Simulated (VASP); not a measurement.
# BaCuTeF (P4/nmm) in VASP: single point with PBEsol

Aim: the single point of BaCuTeF with PBEsol.

All numbers are computed with VASP 6.6.1; they aren't measurements. Logs are shortened: lines on timing, memory, paths and dates and some standing lists are left out, and cuts for length are marked.

## 1. The cell of the first run

Symmetry: P4/nmm, No. 129, tetragonal system. Conventional cell: a = 4.449 Å, b = 4.449 Å, c = 9.527 Å, α = 90.00°, β = 90.00°, γ = 90.00°. Within 3.6 Å of Ba (site symmetry 4mm) lie 4 F at 2.69 Å and 4 Te at 3.59 Å. Within 3.5 Å of Cu (site symmetry -4m2) lie 4 Te at 2.69 Å and 4 Cu at 3.15 Å. Te (site symmetry 4mm) has 4 Cu at 2.69 Å and 4 Ba at 3.59 Å within 3.6 Å. F (site symmetry -4m2) has 4 Ba at 2.69 Å and 4 F at 3.15 Å within 3.5 Å.

## 2. Single point, PBEsol

INCAR reads:

```
PREC = Accurate
ENCUT = 520
EDIFF = 1E-6
ISMEAR = 0
SIGMA = 0.01
LREAL = False
LASPH = True
NELM = 60
ALGO = Normal
ISIF = 2
LWAVE = False
LCHARG = True
GGA = PS
LELF = True
LVHAR = True
NBANDS = 44
```

KPOINTS reads:

```
Automatic mesh
0
Gamma
  4 4 2
```

POSCAR reads:

```
BaCuTeF
1.0
    4.4488090000      0.0000000000      0.0000000000
    0.0000000000      4.4488090000      0.0000000000
    0.0000000000      0.0000000000      9.5266450000
Ba Cu Te F
2 2 2 2
Direct
    0.0000000000      0.5000000000      0.6588330000
    0.5000000000      0.0000000000      0.3411670000
    0.0000000000      0.0000000000      0.0000000000
    0.5000000000      0.5000000000      0.0000000000
    0.5000000000      0.0000000000      0.8408780000
    0.0000000000      0.5000000000      0.1591220000
    0.5000000000      0.5000000000      0.5000000000
    0.0000000000      0.0000000000      0.5000000000
```

Potentials or basis: VASP PAW PBE potentials, release 64 (Ba_sv, Cu, Te, F).

Started as:

```sh
> cat potpaw_PBE.64/Ba_sv/POTCAR potpaw_PBE.64/Cu/POTCAR potpaw_PBE.64/Te/POTCAR potpaw_PBE.64/F/POTCAR > POTCAR
> mpirun -np 1 vasp_std > vasp.out
```

OUTCAR:

```text
PREC = Accurate
   ENCUT = 520
   EDIFF = 1E-6
   ISMEAR = 0
   LREAL = False
   LASPH = True
   NELM = 60
   ISIF = 2
   GGA = PS

 ion  position               nearest neighbor table
   1  0.000  0.500  0.659-   7 2.69   8 2.69   8 2.69   7 2.69   5 3.59   5 3.59   5 3.59   5 3.59
                             2 4.37   2 4.37   2 4.37   2 4.37
   2  0.500  0.000  0.341-   7 2.69   8 2.69   7 2.69   8 2.69   6 3.59   6 3.59   6 3.59   6 3.59
                             1 4.37   1 4.37   1 4.37   1 4.37
   3  0.000  0.000  0.000-   5 2.69   5 2.69   6 2.69   6 2.69
   4  0.500  0.500  0.000-   5 2.69   5 2.69   6 2.69   6 2.69
   5  0.500  0.000  0.841-   3 2.69   4 2.69   4 2.69   3 2.69   1 3.59   1 3.59   1 3.59   1 3.59

   6  0.000  0.500  0.159-   3 2.69   4 2.69   3 2.69   4 2.69   2 3.59   2 3.59   2 3.59   2 3.59

   7  0.500  0.500  0.500-   1 2.69   2 2.69   2 2.69   1 2.69
   8  0.000  0.000  0.500-   1 2.69   2 2.69   1 2.69   2 2.69

  LATTYP: Found a simple tetragonal cell.
 ALAT       =     4.4488090000
 C/A-ratio  =     2.1413922243

  Lattice vectors:

 A1 = (   4.4488090000,   0.0000000000,   0.0000000000)
 A2 = (   0.0000000000,   4.4488090000,   0.0000000000)
 A3 = (   0.0000000000,   0.0000000000,   9.5266450000)

Analysis of symmetry for initial positions (statically):
=====================================================================
 Subroutine PRICEL returns:
 Original cell was already a primitive cell.

 Routine SETGRP: Setting up the symmetry group for a
 simple tetragonal supercell.

 Subroutine GETGRP returns: Found 16 space group operations
 (whereof  8 operations were pure point group operations)
 out of a pool of 16 trial point group operations.

The static configuration has the point symmetry D_2d.
 The point group associated with its full space group is D_4h.

Analysis of symmetry for dynamics (positions and initial velocities):
=====================================================================
 Subroutine PRICEL returns:
 Original cell was already a primitive cell.

 Routine SETGRP: Setting up the symmetry group for a
 simple tetragonal supercell.

 Subroutine GETGRP returns: Found 16 space group operations
 (whereof  8 operations were pure point group operations)
 out of a pool of 16 trial point group operations.

The dynamic configuration has the point symmetry D_2d.
 The point group associated with its full space group is D_4h.

 Subroutine INISYM returns: Found 16 space group operations
 (whereof  8 operations are pure point group operations),
 and found     1 'primitive' translations

----------------------------------------------------------------------------------------

                                     Primitive cell

  volume of cell :     188.5504

  direct lattice vectors                    reciprocal lattice vectors
     4.448809000  0.000000000  0.000000000     0.224779261  0.000000000  0.000000000
     0.000000000  4.448809000  0.000000000     0.000000000  0.224779261  0.000000000
     0.000000000  0.000000000  9.526645000     0.000000000  0.000000000  0.104968748

  length of vectors
     4.448809000  4.448809000  9.526645000     0.224779261  0.224779261  0.104968748

  position of ions in fractional coordinates (direct lattice)
     0.000000000  0.500000000  0.658833000
     0.500000000  0.000000000  0.341167000
     0.000000000  0.000000000  0.000000000
     0.500000000  0.500000000  0.000000000
     0.500000000  0.000000000  0.840878000
     0.000000000  0.500000000  0.159122000
     0.500000000  0.500000000  0.500000000
     0.000000000  0.000000000  0.500000000

  ion indices of the primitive-cell ions
   primitive index   ion index
                 1           1
                 2           2
                 3           3
                 4           4
                 5           5
                 6           6
                 7           7
                 8           8

----------------------------------------------------------------------------------------

 KPOINTS: Automatic mesh

Automatic generation of k-mesh.
 Grid dimensions read from file:
 generate k-points for:    4    4    2

 Generating k-lattice:

  Cartesian coordinates                     Fractional coordinates (reciprocal lattice)
     0.056194815  0.000000000  0.000000000     0.250000000  0.000000000  0.000000000
     0.000000000  0.056194815  0.000000000     0.000000000  0.250000000  0.000000000
     0.000000000  0.000000000  0.052484374     0.000000000  0.000000000  0.500000000

  Length of vectors
     0.056194815  0.056194815  0.052484374

  Shift w.r.t. Gamma in fractional coordinates (k-lattice)
     0.000000000  0.000000000  0.000000000

 Subroutine IBZKPT returns following result:
 ===========================================

 Found     12 irreducible k-points:

 Following reciprocal coordinates:
            Coordinates               Weight
  0.000000  0.000000  0.000000      1.000000
  0.250000  0.000000  0.000000      4.000000
  0.500000  0.000000  0.000000      2.000000
  0.250000  0.250000  0.000000      4.000000
  0.500000  0.250000  0.000000      4.000000
  0.500000  0.500000  0.000000      1.000000
  0.000000  0.000000  0.500000      1.000000
  0.250000  0.000000  0.500000      4.000000
  0.500000  0.000000  0.500000      2.000000
  0.250000  0.250000  0.500000      4.000000
  0.500000  0.250000  0.500000      4.000000
  0.500000  0.500000  0.500000      1.000000
   k-points           NKPTS =     12   k-points in BZ     NKDIM =     12   number of bands    NBANDS=     44
   number of dos      NEDOS =    301   number of ions     NIONS =      8
   total plane-waves  NPLWV =  93312
   dimension x,y,z NGX =    36 NGY =   36 NGZ =   72
   dimension x,y,z NGXF=    72 NGYF=   72 NGZF=  144
   ions per type =               2   2   2   2
   NGX,Y,Z   is equivalent  to a cutoff of  13.45, 13.45, 12.56 a.u.
   NGXF,Y,Z  is equivalent  to a cutoff of  26.91, 26.91, 25.13 a.u.
 SYSTEM =  unknown system
   PREC   = accura    normal or accurate (medium, high low for compatibility)
   ISTART =      0    job   : 0-new  1-cont  2-samecut
   ICHARG =      2    charge: 1-file 2-atom 10-const
   ISPIN  =      1    spin polarized calculation?
   LNONCOLLINEAR =      F non collinear calculations
   LSORBIT =      F    spin-orbit coupling
   LASPH  =      T    aspherical Exc in radial PAW
   ENCUT  =  520.0 eV  38.22 Ry    6.18 a.u.   8.27  8.27 17.71*2*pi/ulx,y,z
   NELM   =     60;   NELMIN=  2; NELMDL= -5     # of ELM steps
   EDIFF  = 0.1E-05   stopping-criterion for ELM
   LREAL  =      F    real-space projection
   EDIFFG = 0.1E-04   stopping-criterion for IOM
   NSW    =      0    number of steps for IOM
   IBRION =     -1    ionic relax: 0-MD 1-quasi-New 2-CG
   NFREE  =      0    steps in history (QN), initial steepest desc. (CG)
   ISIF   =      2    stress and relaxation
   ISYM   =      2    0-nonsym 1-usesym 2-fastsym
   POTIM  = 0.5000    time-step for ionic-motion
   TEBEG  =    0.0;   TEEND  =   0.0 temperature during run
   PSTRESS=    0.0 pullay stress
   NELECT =      68.0000    total number of electrons
   NUPDOWN=      -1.0000    fix difference up-down
   EMIN   =  10.00;   EMAX   =-10.00  energy-range for DOS
   EFERMI =   0.00;   METHOD = LEGACY
   ISMEAR =     0;   SIGMA  =   0.01  broadening in eV -4-tet -1-fermi 0-gaus
   EFERMI_NEDOS =   21; number of points for ismear=-14 and -15
   IALGO  =     38    algorithm
   IMIX   =      4    mixing-type and parameters
     AMIX     =   0.40;   BMIX     =  1.00
     AMIX_MAG =   1.60;   BMIX_MAG =  1.00
  volume/ion in A,a.u.               =      23.57       159.05
  Fermi-wavevector in a.u.,A,eV,Ry     =   1.165293  2.202085 18.475471  1.357909
  Thomas-Fermi vector in A             =   2.301821
   LORBIT       =      0    0 simple, 1 ext, 2 COOP (PROOUT), +10 PAW based schemes
   GGA     = PS    functional components
   LHFCALC =     F    Hartree Fock is set to
   AEXX    =    0.0000 exact exchange contribution
   IVDW    =     0    specifies the selected vdW correction
   LEPSILON=     F    determine dielectric tensor
   LRPA    =     F    only Hartree local field effects (RPA)
 non-spin polarized calculation
 Gauss-broadening in eV      SIGMA  =   0.01
  energy-cutoff  :      520.00
  volume of cell :      188.55
 maximum number of plane-waves:      5095
 NGX is ok and might be reduce to    36
   NGX = 17   NGY = 17   NGZ = 35

 number of electron      68.0000003 magnetization

 Free energy of the ion-electron system (eV)
  ---------------------------------------------------
  ext. energy  EPLUGINS =         0.00000000
  ---------------------------------------------------
  free energy    TOTEN  =       -39.06350628 eV

  energy without entropy =      -39.06350628  energy(sigma->0) =      -39.06350628

 E-fermi :   4.5196     XC(G=0):  -9.6951

 val. band max:        4.4466442689   @ k =   0.0000   0.0000   0.0000
 cond. band min:       5.3749496962   @ k =   0.0000   0.0000   0.0000
 fundamental gap:      0.9283054273
 Fermi energy:         4.5196402453

 k-point     1 :       0.0000    0.0000    0.0000
  band No.  band energies     occupation
      1     -23.4419      2.00000
      2     -23.3079      2.00000
      3     -19.1508      2.00000
      4     -19.0859      2.00000
      5      -8.6288      2.00000
      6      -8.6288      2.00000
[... 36 lines left out ...]
     43       9.1107      0.00000
     44       9.3394      0.00000

 k-point     2 :       0.2500    0.0000    0.0000
  band No.  band energies     occupation
      1     -23.4029      2.00000
      2     -23.3073      2.00000
      3     -19.1706      2.00000
      4     -19.1261      2.00000
      5      -8.8101      2.00000
      6      -8.7370      2.00000
[... 462 lines left out ...]
 k-point    12 :       0.5000    0.5000    0.5000
  band No.  band energies     occupation
      1     -23.2949      2.00000
      2     -23.2949      2.00000
      3     -19.2385      2.00000
      4     -19.2385      2.00000
      5      -8.7292      2.00000
      6      -8.7292      2.00000
[... 36 lines left out ...]
     43      10.5542      0.00000
     44      10.8142      0.00000

------------------------ aborting loop because EDIFF is reached ----------------------------------------

  FORCE on cell =-STRESS in cart. coord.  units (eV):
  Direction    XX          YY          ZZ          XY          YZ          ZX
  --------------------------------------------------------------------------------------
  -------------------------------------------------------------------------------------
  Total       -3.3135485     -3.3135485     -3.1484044      0.0000000      0.0000000      0.0000000
  in kB      -28.1563540    -28.1563540    -26.7530678      0.0000000      0.0000000      0.0000000
  external PRESSURE =     -27.6885919 kB  Pullay stress =       0.0000000 kB

 VOLUME and BASIS-vectors are now :
 -----------------------------------------------------------------------------
  energy-cutoff  :      520.00
  volume of cell :      188.55
      direct lattice vectors                 reciprocal lattice vectors
     4.448809000  0.000000000  0.000000000     0.224779261  0.000000000  0.000000000
     0.000000000  4.448809000  0.000000000     0.000000000  0.224779261  0.000000000
     0.000000000  0.000000000  9.526645000     0.000000000  0.000000000  0.104968748

 POSITION                                       TOTAL-FORCE (eV/Angst)
 -----------------------------------------------------------------------------------
      0.00000      2.22440      6.27647        -0.000000      0.000000     -0.105055
      2.22440      0.00000      3.25018        -0.000000     -0.000000      0.105055
      0.00000      0.00000      0.00000        -0.000000     -0.000000      0.000000
      2.22440      2.22440      0.00000         0.000000      0.000000      0.000000
      2.22440      0.00000      8.01075        -0.000000      0.000000      0.162173
      0.00000      2.22440      1.51590        -0.000000      0.000000     -0.162173
      2.22440      2.22440      4.76332        -0.000000      0.000000      0.000000
      0.00000      0.00000      4.76332        -0.000000     -0.000000      0.000000
 -----------------------------------------------------------------------------------
    total drift:                                0.000000      0.000000     -0.000000

  FREE ENERGIE OF THE ION-ELECTRON SYSTEM (eV)
  ---------------------------------------------------
  free  energy   TOTEN  =       -39.0635062842 eV

  energy  without entropy=      -39.0635062842  energy(sigma->0) =      -39.06350628
```

Wall time 1.8 min (1 thread of Intel Xeon Platinum 8488C (Sapphire Rapids), shared host); peak memory 0.35 GiB.

What came out:

```
Free energy            : -39.0635 eV
Pressure               : -2.8 GPa
Largest force          : 0.162 eV/Å
Band gap on the k mesh : 0.93 eV
```

Forces on the atoms (eV/Å):
```
Ba   0.000  0.000 -0.105
Ba   0.000  0.000  0.105
Cu   0.000  0.000  0.000
Cu   0.000  0.000  0.000
Te   0.000  0.000  0.162
Te   0.000  0.000 -0.162
F    0.000  0.000  0.000
F    0.000  0.000  0.000
```

Caveat: the PAW data sets were made with another functional, which shifts forces and pressure a little; spin-orbit coupling is left out, which moves the levels of the heavy elements. A k mesh can miss the band edges.
